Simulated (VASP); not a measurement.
# VASP on TlReCl3: levels and jobs varied

Aim: see what TlReCl3 gives as the level of theory, the job and the settings change. The steps: relaxation of the start cell, second relaxation, reference run, full relaxation (PW91, through ASE) and self-consistent run (BLYP, cell expanded, through ASE). The cell is invented: it takes the structure of a Materials Project entry for CsPdCl3 (space group 221 there), with some of its atoms replaced by other elements, volume scaled by an estimate. It may not be a known or stable phase. Left out of this account: 1 further run (core levels: it ended without a result to show).

Calculated with VASP 6.6.1; PBE, no spin polarisation; plane waves and PAW (Tl_d, Re, Cl), in the first sound run; inputs show where later runs differ.

This is a report of a sequence of runs, with most program output left out.

### 1. Starting point

Before any relaxation, the start is as follows. Symmetry: Pm-3m, No. 221, cubic system. Conventional cell: a = 4.847 Å, b = 4.847 Å, c = 4.847 Å, α = 90.00°, β = 90.00°, γ = 90.00°. Nearest to Tl lie 12 Cl at 3.43 Å. Nearest to Re lie 6 Cl at 2.42 Å. Nearest to Cl lie 2 Re at 2.42 Å. It derives from CsPdCl3. it takes the structure of a Materials Project entry for CsPdCl3 (space group 221 there), with some of its atoms replaced by other elements, volume scaled by an estimate. Farther neighbours and most contacts between anions are not listed.

### 2. Relaxation of the start cell

Properties are meant for the cell that this level of theory prefers, so cell and atoms are relaxed first (ISIF = 3) until forces and stress are small; EDIFFG sets the threshold. PBE, the usual starting point, adds the gradient of the density.

INCAR

```
SYSTEM = TlReCl3
PREC = Accurate
ENCUT = 400
EDIFF = 1E-06
NELM = 100
ISMEAR = -1
SIGMA = 0.05
LREAL = .FALSE.
ALGO = Normal
GGA = PE
LORBIT = 11
LWAVE = .FALSE.
LCHARG = .FALSE.
KPAR = 2
IBRION = 2
NSW = 60
ISIF = 3
EDIFFG = -0.01
```

POSCAR

```
TlReCl3
1.0
    4.8465260000      0.0000000000      0.0000000000
    0.0000000000      4.8465260000      0.0000000000
    0.0000000000      0.0000000000      4.8465260000
Tl Re Cl
1 1 3
Direct
    0.5000000000      0.5000000000      0.5000000000
    0.0000000000      0.0000000000      0.0000000000
    0.0000000000      0.0000000000      0.5000000000
    0.5000000000      0.0000000000      0.0000000000
    0.0000000000      0.5000000000      0.0000000000
```

KPOINTS

```
Automatic mesh
0
Gamma
5 5 5
0 0 0
```

The projector-augmented-wave data sets are Tl_d, Re and Cl (PBE family, release 64).

Run with:

```console
$ mpirun -np 2 vasp_std
```

Elapsed: 25 s, on 2 MPI ranks of AMD EPYC 7R43, shared host; peak memory 0.32 GiB; 49 s of CPU time.

This run has no spin polarisation, although Re can carry a moment. Its electron count is odd, so without a moment it is a metal by construction. The k-mesh is coarse for a metal. LASPH is off, so gradient terms of the non-spherical density inside the spheres are left out; for open d or f shells this can shift gaps and moments. The data set Re keeps the semicore shell frozen, which is cheaper and a little less accurate. The run keeps the 48 symmetry operations of its start, so it cannot find a distortion of lower symmetry.

Step by step:

```csv
step,energy less that of the first step (eV),largest force (eV/Å),pressure (GPa),volume (Å³)
1,0.0000,0.0000,2.21,113.84
2,-0.0264,0.0000,-0.47,119.08
3,-0.0279,0.0000,0.01,118.04
```

```
conventional cell, symmetrised  before  after  change
                         a (Å)   4.847  4.905  +1.2 %
                         b (Å)   4.847  4.905  +1.2 %
                         c (Å)   4.847  4.905  +1.2 %
              volume (Å³/atom)   22.77  23.61  +3.7 %
```

The relaxed structure:

```
Tl Re Cl
1.0
     4.90541    0.00000    0.00000
     0.00000    4.90541    0.00000
     0.00000    0.00000    4.90541
Tl Re Cl
1 1 3
Direct
  0.50000 0.50000 0.50000
  0.00000 0.00000 0.00000
  0.00000 0.00000 0.50000
  0.50000 0.00000 0.00000
  0.00000 0.50000 0.00000
```

Numbers from this step:

| Quantity | Value |
| --- | --- |
| electrons | 41 |
| bands | 24 |
| irreducible k-points | 10 |
| symmetry operations | 48 |
| free energy (TOTEN) | -20.47 eV |
| energy at zero smearing | -20.43 eV |
| Fermi energy | 5.081 eV |
| pressure | 0.005673 GPa |
| metallic | yes |
| SCF cycles over all ionic steps | 28 |

It ends with forces that vanish by symmetry and a pressure of 0.01 GPa.

### 3. Second relaxation

A relaxation keeps the plane waves of the cell it began with, so it is repeated from the new cell, on a basis made for it.

INCAR is that of step 2.

POSCAR, as its differences from that of step 2:

```diff
@@ -2,5 +2,5 @@
 1.0
-    4.8465260000      0.0000000000      0.0000000000
-    0.0000000000      4.8465260000      0.0000000000
-    0.0000000000      0.0000000000      4.8465260000
+    4.9054143872      0.0000000000      0.0000000000
+    0.0000000000      4.9054143872      0.0000000000
+    0.0000000000      0.0000000000      4.9054143872
 Tl Re Cl
```

KPOINTS is that of step 2.

Run with:

```console
$ mpirun -np 2 vasp_std
```

It took 12 s on 2 MPI ranks; peak memory 0.3 GiB; 23 s of CPU time.

Little changed from the start: no atom moved by 0.005 Å and no cell edge by 0.1 %.

This step gave:

| Item | Value |
| --- | --- |
| Fermi energy | 5.080 eV |
| pressure | 0.02626 GPa |
| SCF cycles over all ionic steps | 13 |

It ends with forces that vanish by symmetry and a pressure of 0.03 GPa. The volume moved by under 0.01 %: the run met its threshold at the first step.

### 4. Reference run

A single point gives energy, forces and stress at these settings.

INCAR, as its differences from that of step 3:

```diff
@@ -14,5 +14,2 @@
 KPAR = 2
-IBRION = 2
-NSW = 60
-ISIF = 3
-EDIFFG = -0.01
+ISIF = 2
```

POSCAR is that of step 3.

KPOINTS is that of step 3.

Run with:

```console
$ mpirun -np 2 vasp_std
```

Elapsed: 12 s, on 2 MPI ranks; peak memory 0.31 GiB.

This step gave:

| Item | Value |
| --- | --- |
| SCF cycles | 13 |

The pressure is 0.03 GPa and the largest force 0.000 eV/Å.

### 5. Full relaxation (PW91, through ASE)

This step: PW91, spin-polarised from a ferromagnetic start; plane waves and PAW (Tl_d, Re, Cl); invented cell (VASP 6.6.1).

Properties are meant for the cell that this level of theory prefers, so cell and atoms are relaxed first (ISIF = 3) until forces and stress are small; EDIFFG sets the threshold. PW91 is the forerunner of PBE and gives much the same.

run.py

```python
import numpy as np
from ase.calculators.vasp import Vasp
from ase import Atoms

atoms = Atoms(['Tl', 'Re', 'Cl', 'Cl', 'Cl'],
              cell=[[4.90541439, 0.0, 0.0], [0.0, 4.90541439, 0.0], [0.0, 0.0, 4.90541439]],
              scaled_positions=[[0.5, 0.5, 0.5], [0.0, 0.0, 0.0], [0.0, 0.0, 0.5], [0.5, 0.0, 0.0], [0.0, 0.5, 0.0]],
              pbc=True)

calc = Vasp(
    pp='PBE',
    prec='Accurate',
    encut=400,
    ediff=1e-06,
    nelm=100,
    ismear=-1,
    sigma=0.1,
    lreal=False,
    algo='Normal',
    gga='91',
    lnoncollinear=True,
    nbands=52,
    gga_compat=False,
    lasph=True,
    isym=-1,
    lmaxmix=4,
    lorbit=11,
    lwave=False,
    lcharg=False,
    kpar=2,
    ibrion=2,
    nsw=60,
    isif=3,
    ediffg=-0.01,
    pp_version='64',
    setups={'Tl': '_d', 'Re': '', 'Cl': ''},
    kpts=(4, 4, 4),
    gamma=True,
    txt='vasp.out',
    custom={'MAGMOM': '0 0 0 0.577 0.577 0.577 0 0 0 0 0 0 0 0 0'},
)
atoms.calc = calc

print("energy (eV):", round(atoms.get_potential_energy(), 6))
print("Fermi level (eV):", round(calc.get_fermi_level(), 4))
print("forces (eV/A):")
print(np.round(atoms.get_forces(), 4))
print("stress (GPa, Voigt, tension positive):", np.round(atoms.get_stress() * 160.21766, 3))
print("cell (A, degrees):", np.round(atoms.cell.cellpar(), 4))
print("volume (A^3):", round(atoms.get_volume(), 4))
print("positions:")
print(np.round(atoms.get_scaled_positions(), 5))
```

Run with:

```console
$ export ASE_VASP_COMMAND="mpirun -np 2 vasp_ncl"
$ python run.py
```

It took 11 min on 2 MPI ranks; peak memory 1.1 GiB.

The run was stopped at its time limit, by a STOPCAR file.

More ranks or a longer limit would be the way on.

### 6. Self-consistent run (BLYP, cell expanded, through ASE)

This step: BLYP, spin-polarised from a ferromagnetic start (one magnetic atom a cell); plane waves and PAW (Tl_d_GW, Re_sv_GW, Cl_GW); invented cell (VASP 6.6.1).

A single point gives energy, forces and stress at these settings. BLYP comes from molecular chemistry and underbinds dense solids.

run.py

```python
import numpy as np
from ase.calculators.vasp import Vasp
from ase import Atoms
from ase.dft.bandgap import bandgap

atoms = Atoms(['Tl', 'Re', 'Cl', 'Cl', 'Cl'],
              cell=[[5.28419746, 0.0, 0.0], [0.0, 5.28419746, 0.0], [0.0, 0.0, 5.28419746]],
              scaled_positions=[[0.5, 0.5, 0.5], [0.0, 0.0, 0.0], [0.0, 0.0, 0.5], [0.5, 0.0, 0.0], [0.0, 0.5, 0.0]],
              pbc=True)

calc = Vasp(
    xc='blyp',
    pp='PBE',
    prec='Accurate',
    encut=420,
    ediff=1e-06,
    nelm=100,
    ismear=-1,
    sigma=0.02,
    lreal=False,
    algo='Normal',
    ispin=2,
    lmaxmix=4,
    lorbit=11,
    lwave=False,
    lcharg=False,
    kpar=2,
    isif=2,
    pp_version='64',
    setups={'Tl': '_d_GW', 'Re': '_sv_GW', 'Cl': '_GW'},
    kpts=(4, 4, 4),
    gamma=True,
    txt='vasp.out',
    magmom=[0.0, 1.0, 0.0, 0.0, 0.0],
)
atoms.calc = calc

print("energy (eV):", round(atoms.get_potential_energy(), 6))
print("Fermi level (eV):", round(calc.get_fermi_level(), 4))
print("forces (eV/A):")
print(np.round(atoms.get_forces(), 4))
print("stress (GPa, Voigt, tension positive):", np.round(atoms.get_stress() * 160.21766, 3))
print("magnetic moment (muB):", round(atoms.get_magnetic_moment(), 3))
gap, p1, p2 = bandgap(calc, direct=False)
print("gap on the mesh (eV):", round(gap, 4))
```

Potentials, in the order of the species: Tl_d_GW, Re_sv_GW and Cl_GW (PBE family, release 64).

Run with:

```console
$ export ASE_VASP_COMMAND="mpirun -np 2 vasp_std"
$ python run.py
```

Run time: 75 s. Hardware: 2 MPI ranks; peak memory 0.5 GiB; 2.5 min of CPU time.

The cell holds one magnetic atom, so no antiferromagnetic order fits into it. The PAW data sets were made with PBE, which is usual practice but a small mismatch for other functionals.

This step gave:

* SCF cycles: 22
* electrons: 51
* bands: 31
* free energy (TOTEN): -19.94 eV
* energy at zero smearing: -19.94 eV
* Fermi energy: 3.438 eV
* pressure: -3.895 GPa
* moment of the cell, from the last line of the log: 2.499 μB

Spin moment in the PAW sphere by atom:

```
atom  spin moment in the PAW sphere (μB)
 Tl1                                0.00
 Re2                                2.09
 Cl3                                0.04
 Cl4                                0.04
 Cl5                                0.04
```

The pressure is -3.89 GPa and the largest force 0.000 eV/Å, so the cell is not at a minimum at these settings.

### 7. Summary of results

| Property | Result |
| --- | --- |
| relaxed volume (PBE, 5×5×5 mesh) | 23.61 Å³/atom |
| relaxed conventional cell a, b, c (PBE, 5×5×5 mesh) | 4.905, 4.905, 4.905 Å |
| space group after relaxing, within 0.02 Å (held by the run) (PBE, 5×5×5 mesh) | Pm-3m (No. 221) |
| pressure (PBE, 5×5×5 mesh) | 0.0263 GPa |
| pressure (BLYP, 4×4×4 mesh, cell expanded, ferromagnetic start) | -3.89 GPa |
| moment of the cell (BLYP, 4×4×4 mesh, cell expanded, ferromagnetic start) | 2.50 μB |
| largest site moment (BLYP, 4×4×4 mesh, cell expanded, ferromagnetic start) | 2.09 μB on Re2 |

What this shows: Total energies from different functionals or data sets have different zeros and can't be compared. Relaxation of the start cell: The cell grew by 3.7 % in volume. Self-consistent run (BLYP, cell expanded, through ASE): Of the spin moment in the PAW sphere by atom, the largest in size is 2.09 μB, on Re2. Spin-orbit coupling is left out, and with elements this heavy it would split and shift bands near the Fermi level. The k-sampling is coarse for a metal, so the Fermi level, moments, pressures and the shape of the cell carry errors. Only the typed magnetic starts were tried, so the magnetic ground state may differ and with it the other results. With an odd electron count and no spin the cell is a metal by construction. No search among competing phases was made. All values are for a static lattice at zero temperature.

[Lines on the potential files, build, host, timing and source positions are cut from VASP's logs without a mark.]

[Logs are printed without paths, hosts, clocks, repeated set-up lines and the standing remarks that a program may print on its own settings, such as how far it seeks lower states.]

[Hosts, paths, dates, database ids (printed as entryN), source tags and the programs' standing remarks are cut or masked in the printed files.]

[A measured line is paired with the nearest computed mode of its activity, which favours agreement.]

[In band tables of VASP the shares of atoms and orbitals are scaled to a sum of 1 inside the atoms' spheres.]
